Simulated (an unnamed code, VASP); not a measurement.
# BiTeI: VASP beside the unnamed code

Aim: how closely do two programs agree when they are given the same cell, functional and k mesh?

Main program and level: unnamed code; plane waves, with VASP 6.6.1 beside it; single point at PBEsol.

**1. Set-up**

Symmetry: P3m1, No. 156, trigonal system. Conventional cell: a = 4.396 Å, b = 4.396 Å, c = 7.223 Å, α = 90.00°, β = 90.00°, γ = 120.00°. Nearest to Bi lie 3 Te at 3.05 Å and 3 I at 3.29 Å. Nearest to I lie 3 Bi at 3.29 Å. Te has 3 Bi at 3.05 Å nearest. Farther neighbours and most contacts between anions are not listed.

Coordinates:

```cif
data_structure
_symmetry_space_group_name_H-M 'P 1'
_symmetry_Int_Tables_number 1
_cell_length_a 4.3957
_cell_length_b 4.3957
_cell_length_c 7.2227
_cell_angle_alpha 90.000
_cell_angle_beta 90.000
_cell_angle_gamma 120.000
_cell_volume 120.86
loop_
_atom_site_label
_atom_site_type_symbol
_atom_site_fract_x
_atom_site_fract_y
_atom_site_fract_z
_atom_site_occupancy
Bi1 Bi 0.00000 0.00000 0.92134 1
I2 I 0.33333 0.66667 0.21109 1
Te3 Te 0.66667 0.33333 0.68688 1
```

**2. The unnamed code: single point, PBEsol**

The unnamed code runs on its default PAW (the set named soft_2) files.

With cell and atoms fixed, the geometry can't cause a difference; cores, projectors, grids and the points listed under the comparison can.

Contents of input.yaml:

```yaml
crystal:
  lattice:
    - [4.3956872641, 0.0, 0.0]
    - [-2.1978436321, 3.8067768378, 0.0]
    - [0.0, 0.0, 7.22271835]
  atoms:
    - { symbol: Bi, position: [0.0, 0.0, 0.92133509] }
    - { symbol: I, position: [0.3333333333, 0.6666666667, 0.21108586] }
    - { symbol: Te, position: [0.6666666667, 0.3333333333, 0.68687904] }
hamiltonian:
  xc: pbesol
  pseudopotentials: { kind: paw }
kpoints:
  mp_grid: { grid: [8, 8, 4] }
scf:
  occupations: { method: gaussian, width: 0.05 }
  n_extra_bands: 4
output:
  forces: true
  stress: true
  eigenvalues: true
```

Run with:

```bash
$ dft run input.yaml --threads 2 --pin off --max-ram 4608MiB --backend cpu --events-out ev --progress --plain --runs-dir out
```

Numbers of over 12 decimals in the logs are rounded to 6 here.

Log:

```text
scf.n_extra_bands = 4 over 24 filled bands (N_el = 48.0): the run solves 28 bands
Engine: dft, aarch64-unknown-linux-gnu
Pseudopotentials: kind: paw
Pseudopotential: Bi, paw, valence charge 15, recommended cutoff 420 eV (normal), Bi.paw
Pseudopotential: I, paw, valence charge 17, recommended cutoff 420 eV (normal), I.paw
Pseudopotential: Te, paw, valence charge 16, recommended cutoff 420 eV (normal), Te.paw
Functional definition: PBEsol
  exchange = pbesol_x
  correlation = pbesol_c
Crystal: 3 atoms, lattice volume = 120.861 Å³
Basis set: ecut = 420 eV, 2347 PW (Γ), exchange–correlation on 60×60×100 points (8 copies of the dense FFT grid, shifted against one another)
Bands: 28, of which v1, the nominal top of the filled ones, is band 24 counted from 1 (23 counted from 0)
Symmetry: 6 space group operations
Space group: P3m1 (ITA 156), of the structure as read, at distance tolerance 4.9e-5 Å
k-points: 35 of 256 (time reversal used)
Non-local potential: Bi, projectors of the file, l = 0: 2, l = 1: 2, l = 2: 2, l = 3: 2
Non-local potential: I, projectors of the file, l = 0: 2, l = 1: 2, l = 2: 2, l = 3: 2
Non-local potential: Te, projectors of the file, l = 0: 2, l = 1: 2, l = 2: 2, l = 3: 2
PAW form: soft (Blöchl's): semilocal exchange-correlation on the pseudo side does not see the compensation charge
PAW frozen core: Bi, regenerated for the run's functional, and the local potential with it (the file was generated under x = pbe(κ = 0.804, μ = 0.219515), c = pbe(β = 0.066725))
PAW frozen core: I, regenerated for the run's functional, and the local potential with it (the file was generated under x = pbe(κ = 0.804, μ = 0.219515), c = pbe(β = 0.066725))
PAW frozen core: Te, regenerated for the run's functional, and the local potential with it (the file was generated under x = pbe(κ = 0.804, μ = 0.219515), c = pbe(β = 0.066725))
PAW one-centre angular grid: Bi, 590 points (default); XC on 64 Gauss nodes
PAW one-centre angular grid: I, 590 points (default); XC on 64 Gauss nodes
PAW one-centre angular grid: Te, 590 points (default); XC on 64 Gauss nodes
Initial density: superposition of atomic densities (neutral atoms: chi_scale 0, normalization atom), corrected by the library's trained network
Initial wavefunctions: pseudopotential atomic-orbital guess
Functional: x = pbesol(κ = 0.804, μ = 0.123457), c = pbesol(β = 0.046)
SCF iter   1: F=—  HF=-26576.816780 eV  |F-HF|=—  |Δ(HF+E_count)|=         —  Δρ=2.04e-3  dr2=1.09e-2  ethr=1.77e-3  ⟨swp⟩=7.5  Hψ=4703  notcnv=0
preconditioner: auto → Resta (q_TF=auto, 2.339 Å⁻¹)  ε∞=4.1  [insulator: Δε(μ)=1.228 eV  Ē_g=8.168 eV  σ=0.050 eV  W_gap=1.00  n_scr=22 (ndim 8)  ℏωp=14.3 eV  f_vac=0.096  D(μ)=0.00/eV (n_scr^D=0)  ε∞_Penn≈4.1]
SCF iter   2: F=—  HF=-26576.812534 eV  |F-HF|=—  |Δ(HF+E_count)|=   4.25e-3  Δρ=1.07e-3  dr2=1.39e-3  ethr=2.27e-5  ⟨swp⟩=2.0  Hψ=1986  notcnv=0
SCF iter   3: F=—  HF=-26576.812658 eV  |F-HF|=—  |Δ(HF+E_count)|=   1.24e-4  Δρ=3.61e-4  dr2=1.64e-4  ethr=2.90e-6  ⟨swp⟩=2.7  Hψ=1774  notcnv=0
SCF iter   4: F=—  HF=-26576.812750 eV  |F-HF|=—  |Δ(HF+E_count)|=   9.18e-5  Δρ=1.38e-4  dr2=3.11e-5  ethr=3.41e-7  ⟨swp⟩=2.0  Hψ=1182  notcnv=0
SCF iter   5: F=—  HF=-26576.812780 eV  |F-HF|=—  |Δ(HF+E_count)|=   3.01e-5  Δρ=3.00e-5  dr2=2.15e-6  ethr=6.48e-8  ⟨swp⟩=2.0  Hψ=1234  notcnv=0
SCF iter   6: F=—  HF=-26576.812781 eV  |F-HF|=—  |Δ(HF+E_count)|=   1.74e-6  Δρ=1.21e-5  dr2=2.86e-7  ethr=4.48e-9  ⟨swp⟩=2.1  Hψ=1627  notcnv=0
SCF iter   7: F=-26576.812782 eV  HF=-26576.812782 eV  |F-HF|=6.13e-8  |Δ(HF+E_count)|=   5.04e-7  Δρ=3.31e-6  dr2=2.92e-8  ethr=2.08e-10  ⟨swp⟩=7.6  Hψ=4695  notcnv=0
SCF 1 converged in 7 iterations: F = -26576.812782 eV  dr2 = 2.92e-8
  greatest PAW one-centre occupation: 0.999 electrons in one spin orbital (limit 2), on the I atom at site 1 (counted from 0), in its partial waves of l = 2
SCF converged after 7 iterations
Free energy (F): -26576.812782 eV
Harris-Foulkes:  -26576.812782 eV  (|F-HF|=6.13e-8)
Internal energy: -26576.812782 eV  (E = F + TS)
E sigma→0 (E₀):  -26576.812782 eV
Fermi energy:    6.654629 eV
--- Per-component energies (eV) ---
  E_band       = -821.350263
  E_kinetic    = 669.923517
  E_local      = -5343.647133  (includes V_loc(G=0)·N_el)
  E_nonlocal   = 166.303237
  E_hartree    = 2572.565152
  E_xc         = -400.248232
  E_vxc        = -375.750193  (∫ρ·V_xc dr)
  E_paw        = -19829.768922  (= ΣΔE_a)
  E_vpaw       = -1083.315510  (= ΣTr[D̂ρ^β])
  E_aug_tail   = -0.000620  (compensation charges beyond the density's cutoff)
  E_ewald      = -4412.816489
  E_core_change = 0.876709  (= ΣΔE_core)
  E_smearing   = -0.000000  (= −TS)
  E_closure    = 0.000000  (closes the sum)
  Σ components = -26576.812782   (vs F -26576.812782, Δ=0.00e0)
--- Forces (eV/Å), atoms counted from 1 ---
  atom   1  Bi     0.00000000    -0.00000000     0.05666454
  atom   2  I     -0.00000000    -0.00000000    -0.13971684
  atom   3  Te     0.00000000     0.00000000     0.08299201
  max |Σ_I F_I| component: 6.03e-5 eV/Å
--- Stress (GPa, compression-positive) ---
       -1.224759       0.000000       0.000000
        0.000000      -1.224759      -0.000000
        0.000000      -0.000000      -1.190149
  P = ⅓ Tr σ = -1.2132 GPa (-12.132 kbar)
--- Band table (eV; the first three rows and the last of 35) ---
  k-point 0: bands = [... 20 lower, 4.8871, 5.3795, 5.3969, 5.3969, 7.6123, 8.2077, 8.2077, 11.8524]
  k-point 1: bands = [... 20 lower, 4.8542, 5.4616, 5.4616, 5.7057, 7.4546, 8.1250, 8.1250, 12.0397]
  k-point 2: bands = [... 20 lower, 4.8266, 5.5227, 5.5227, 5.9774, 7.2793, 8.0428, 8.0428, 11.8422]
  k-point 34: bands = [... 20 lower, 3.0499, 5.0270, 5.2142, 5.5746, 8.3336, 8.7608, 9.1660, 12.1865]
```

Run time: 5.8 s. Hardware: 2 threads of Arm Neoverse V1, shared host; peak memory 0.41 GiB.

Reading the cycles: dr2 is the Hartree energy of the density residual (eV), the measure of convergence; HF is the Harris–Foulkes estimate of the energy, which meets the free energy F at convergence.

The run ends at a pressure of -1.21 GPa, with forces up to 0.14 eV/Å.

**3. VASP: single point, PBEsol**

The same cell, functional, mesh and smearing now go to VASP, with its own data sets and cutoff.

Lines of VASP's logs that name or quote its potential files are left out.

Contents of INCAR:

```
SYSTEM = BiTeI
PREC = Accurate
ENCUT = 400
EDIFF = 1E-05
NELM = 100
ISMEAR = 0
SIGMA = 0.05
LREAL = .FALSE.
ALGO = Normal
GGA = PS
NBANDS = 20
LORBIT = 11
LWAVE = .FALSE.
LCHARG = .FALSE.
KPAR = 2
```

Contents of POSCAR:

```
BiTeI
1.0
    4.3956872641      0.0000000000      0.0000000000
   -2.1978436321      3.8067768378      0.0000000000
    0.0000000000      0.0000000000      7.2227183500
Bi I Te
1 1 1
Direct
    0.0000000000      0.0000000000      0.9213350900
    0.3333333333      0.6666666667      0.2110858600
    0.6666666667      0.3333333333      0.6868790400
```

Contents of KPOINTS:

```
Automatic mesh
0
Gamma
8 8 4
0 0 0
```

Potentials, in the order of the species: Bi_d, I and Te (PBE family, release 64).

Run with:

```bash
$ mpirun -np 2 vasp_std
```

Log:

```text
[banner, memory and clock lines left out]
running    2 mpi-ranks, on    1 nodes
 distrk:  each k-point on    1 cores,    2 groups
 distr:  one band on    1 cores,    1 groups

 POSCAR found type information on POSCAR BiI Te
 POSCAR found :  3 types and       3 ions
|                                                                             |
|               ----> ADVICE to this user running VASP <----                  |
|                                                                             |
|     You enforced a specific xc type in the INCAR file but a different       |
|     [... a line on the potential file left out ...]
|     I HOPE YOU KNOW WHAT YOU ARE DOING!                                     |
|                                                                             |

 LDA part: xc-table for (Slater+PW92), standard interpolation
 POSCAR, INCAR and KPOINTS ok, starting setup
 FFT: planning ... GRIDC
 FFT: planning ... GRID_SOFT
 FFT: planning ... GRID
 WAVECAR not read
 entering main loop
       N       E                     dE             d eps       ncg     rms          rms(c)
DAV:   1     0.196418742632E+03    0.19642E+03   -0.10255E+04  1400   0.111E+03
DAV:   2     0.596420159150E+01   -0.19045E+03   -0.18442E+03  1652   0.279E+02
DAV:   3    -0.103007732811E+02   -0.16265E+02   -0.16138E+02  1688   0.928E+01
DAV:   4    -0.107892182710E+02   -0.48844E+00   -0.48823E+00  1836   0.189E+01
DAV:   5    -0.108000670469E+02   -0.10849E-01   -0.10848E-01  1888   0.240E+00    0.475E+00
DAV:   6    -0.105892187619E+02    0.21085E+00   -0.72905E-01  1840   0.481E+00    0.344E+00
DAV:   7    -0.105840183615E+02    0.52004E-02   -0.13456E-01  1660   0.169E+00    0.128E+00
DAV:   8    -0.105842554564E+02   -0.23709E-03   -0.12383E-02  1596   0.751E-01    0.405E-01
DAV:   9    -0.105842822144E+02   -0.26758E-04   -0.12460E-03  1652   0.244E-01    0.133E-01
DAV:  10    -0.105843163494E+02   -0.34135E-04   -0.15590E-04  1648   0.731E-02    0.302E-02
DAV:  11    -0.105843265743E+02   -0.10225E-04   -0.20434E-05  1300   0.281E-02    0.139E-02
DAV:  12    -0.105843274249E+02   -0.85056E-06   -0.30771E-06   920   0.142E-02
   1 F= -.10584327E+02 E0= -.10584327E+02  d E =-.176275E-10
```

OUTCAR, selected parts (step 3):

```text
ion  position               nearest neighbor table
   1  0.000  0.000  0.921-   3 3.05   3 3.05   3 3.05   2 3.29   2 3.29   2 3.29
   2  0.333  0.667  0.211-   1 3.29   1 3.29   1 3.29
   3  0.667  0.333  0.687-   1 3.05   1 3.05   1 3.05

  LATTYP: Found a hexagonal cell.
 ALAT       =     4.3956872641
 C/A-ratio  =     1.6431374472

 Subroutine GETGRP returns: Found  6 space group operations
 (whereof  6 operations were pure point group operations)

The static configuration has the point symmetry C_3v.

 Found     35 irreducible k-points:

   k-points           NKPTS =     35   k-points in BZ     NKDIM =     35   number of bands    NBANDS=     20

   dimension x,y,z NGX =    30 NGY =   30 NGZ =   48
   dimension x,y,z NGXF=    60 NGYF=   60 NGZF=   96

   ENCUT  =  400.0 eV  29.40 Ry    5.42 a.u.   7.17  7.17 11.78*2*pi/ulx,y,z

   NELECT =      28.0000    total number of electrons

 k-points in reciprocal lattice and weights: Automatic mesh
   0.00000000  0.00000000  0.00000000       0.004
   0.12500000  0.00000000  0.00000000       0.023
   0.25000000  0.00000000  0.00000000       0.023
   0.37500000  0.00000000  0.00000000       0.023
   0.50000000  0.00000000  0.00000000       0.012
   0.12500000  0.12500000  0.00000000       0.023
   0.25000000  0.12500000  0.00000000       0.047
   0.37500000  0.12500000  0.00000000       0.047
   0.25000000  0.25000000  0.00000000       0.023
[...]
0.25000000  0.25000000  0.50000000       0.023
   0.37500000  0.25000000  0.50000000       0.023

 average (electrostatic) potential at core
       1-107.0163       2 -91.5502       3 -89.9380

 E-fermi :   3.6419

 k-point     1 :       0.0000    0.0000    0.0000
  band No.  band energies     occupation
    ...
     10       2.2910      2.00000
     11       2.2910      2.00000
     12       2.7935      2.00000
     13       2.8018      2.00000
     14       2.8018      2.00000
     15       5.0048      0.00000
     16       5.6107      0.00000
     17       5.6107      0.00000
     18       9.2532      0.00000
     19       9.7922      0.00000
    ...

 k-point     2 :       0.1250    0.0000    0.0000
  band No.  band energies     occupation
    ...
     10       1.8487      2.00000
     11       1.9718      2.00000
     12       2.7490      2.00000
     13       2.8796      2.00000
     14       3.2397      2.00000
     15       5.2048      0.00000
     16       5.6403      0.00000
     17       5.7839      0.00000
     18       9.3685      0.00000
     19       9.8687      0.00000
    ...

 k-point     3 :       0.2500    0.0000    0.0000
  band No.  band energies     occupation
    ...
     10       1.0907      2.00000
     11       1.4821      2.00000
     12       2.5580      2.00000
     13       2.8473      2.00000
     14       3.1357      2.00000
     15       5.2421      0.00000
     16       6.0793      0.00000
     17       6.3868      0.00000
     18       8.6499      0.00000
     19      10.0889      0.00000
    ...

  Total       -0.9203233     -0.9203233     -0.8863228      0.0000000      0.0000000      0.0000000
  in kB      -12.2001763    -12.2001763    -11.7494516      0.0000000      0.0000000      0.0000000
  external PRESSURE =     -12.0499348 kB  Pullay stress =       0.0000000 kB

  energy-cutoff  :      400.00
  volume of cell :      120.86
      direct lattice vectors                 reciprocal lattice vectors
     4.395687264  0.000000000  0.000000000     0.227495711  0.131344710  0.000000000
    -2.197843632  3.806776838  0.000000000     0.000000000  0.262689420  0.000000000
     0.000000000  0.000000000  7.222718350     0.000000000  0.000000000  0.138452028

 POSITION                                       TOTAL-FORCE (eV/Angst)
 -----------------------------------------------------------------------------------
      0.00000      0.00000      6.65454         0.000000     -0.000000      0.070442
     -0.00000      2.53785      1.52461        -0.000000      0.000000     -0.136110
      2.19784      1.26893      4.96113         0.000000     -0.000000      0.065668
 -----------------------------------------------------------------------------------
    total drift:                               -0.000000     -0.000000     -0.002099

  FREE ENERGIE OF THE ION-ELECTRON SYSTEM (eV)
  ---------------------------------------------------
  free  energy   TOTEN  =       -10.5843274249 eV

  energy  without entropy=      -10.5843274248  energy(sigma->0) =      -10.58432742

 total charge
# of ion       s       p       d       tot
------------------------------------------
    1        1.607   1.080   9.947  12.634
    2        1.517   2.729   0.012   4.258
    3        1.398   1.923   0.019   3.340
--------------------------------------------------
tot          4.523   5.731   9.979  20.233

[... 3 further parts left out ...]
```

The run ends at a pressure of -1.20 GPa, with forces up to 0.14 eV/Å.

**4. Comparison**

Known differences besides the potentials themselves: the data sets hold 48 valence electrons in the unnamed code (default PAW (the set named soft_2) files) and 28 in VASP; the cutoff is 420 eV in the unnamed code and 400 eV in VASP; the unnamed code makes its cores anew for this functional, VASP keeps those of its PBE data sets; VASP leaves aspherical gradient terms in its spheres out (LASPH is not set), the unnamed code keeps them. Total energies have different zeros and are not compared.

Compared:

```csv
quantity,unnamed code,VASP,difference
pressure (GPa),-1.21,-1.20,-0.01
gap on the k mesh (eV),1.253,1.247,+0.006
```

Forces (eV/Å; atoms numbered as in POSCAR):

```csv
atom,"unnamed code x, y, z","VASP x, y, z"
Bi1,"0.000, 0.000, 0.057","0.000, 0.000, 0.070"
I2,"0.000, 0.000, -0.140","0.000, 0.000, -0.136"
Te3,"0.000, 0.000, 0.083","0.000, 0.000, 0.066"
```

The forces differ by 7.5 meV/Å r.m.s., which is 13.5 % of the r.m.s. force of 0.06 eV/Å (both taken over all components). A gap on the mesh is an upper bound, since the band edges may lie between its points; neither run holds spin-orbit coupling, which can move the band edges of a compound of Bi. The unnamed code's pressure holds a Pulay correction of 0.02 GPa; VASP's holds none.

**5. Summary of results**

```
r.m.s. force difference (single point, PBEsol) : 7.5 meV/Å
```

What this shows: The r.m.s. force difference is 7.5 meV/Å (single point, PBEsol), within the 12 meV/Å picked in this series as the mark of a large difference. 1 further run of this series is not shown here. How closely two codes agree says nothing of how well the functional describes the real material.

[Lines on the potential files, build, host, timing and source positions are cut from VASP's logs without a mark.]

[Logs are printed without paths, hosts, clocks, repeated set-up lines and the standing remarks that a program may print on its own settings, such as how far it seeks lower states.]

[Hosts, paths, dates, database ids (printed as entryN), source tags and the programs' standing remarks are cut or masked in the printed files.]
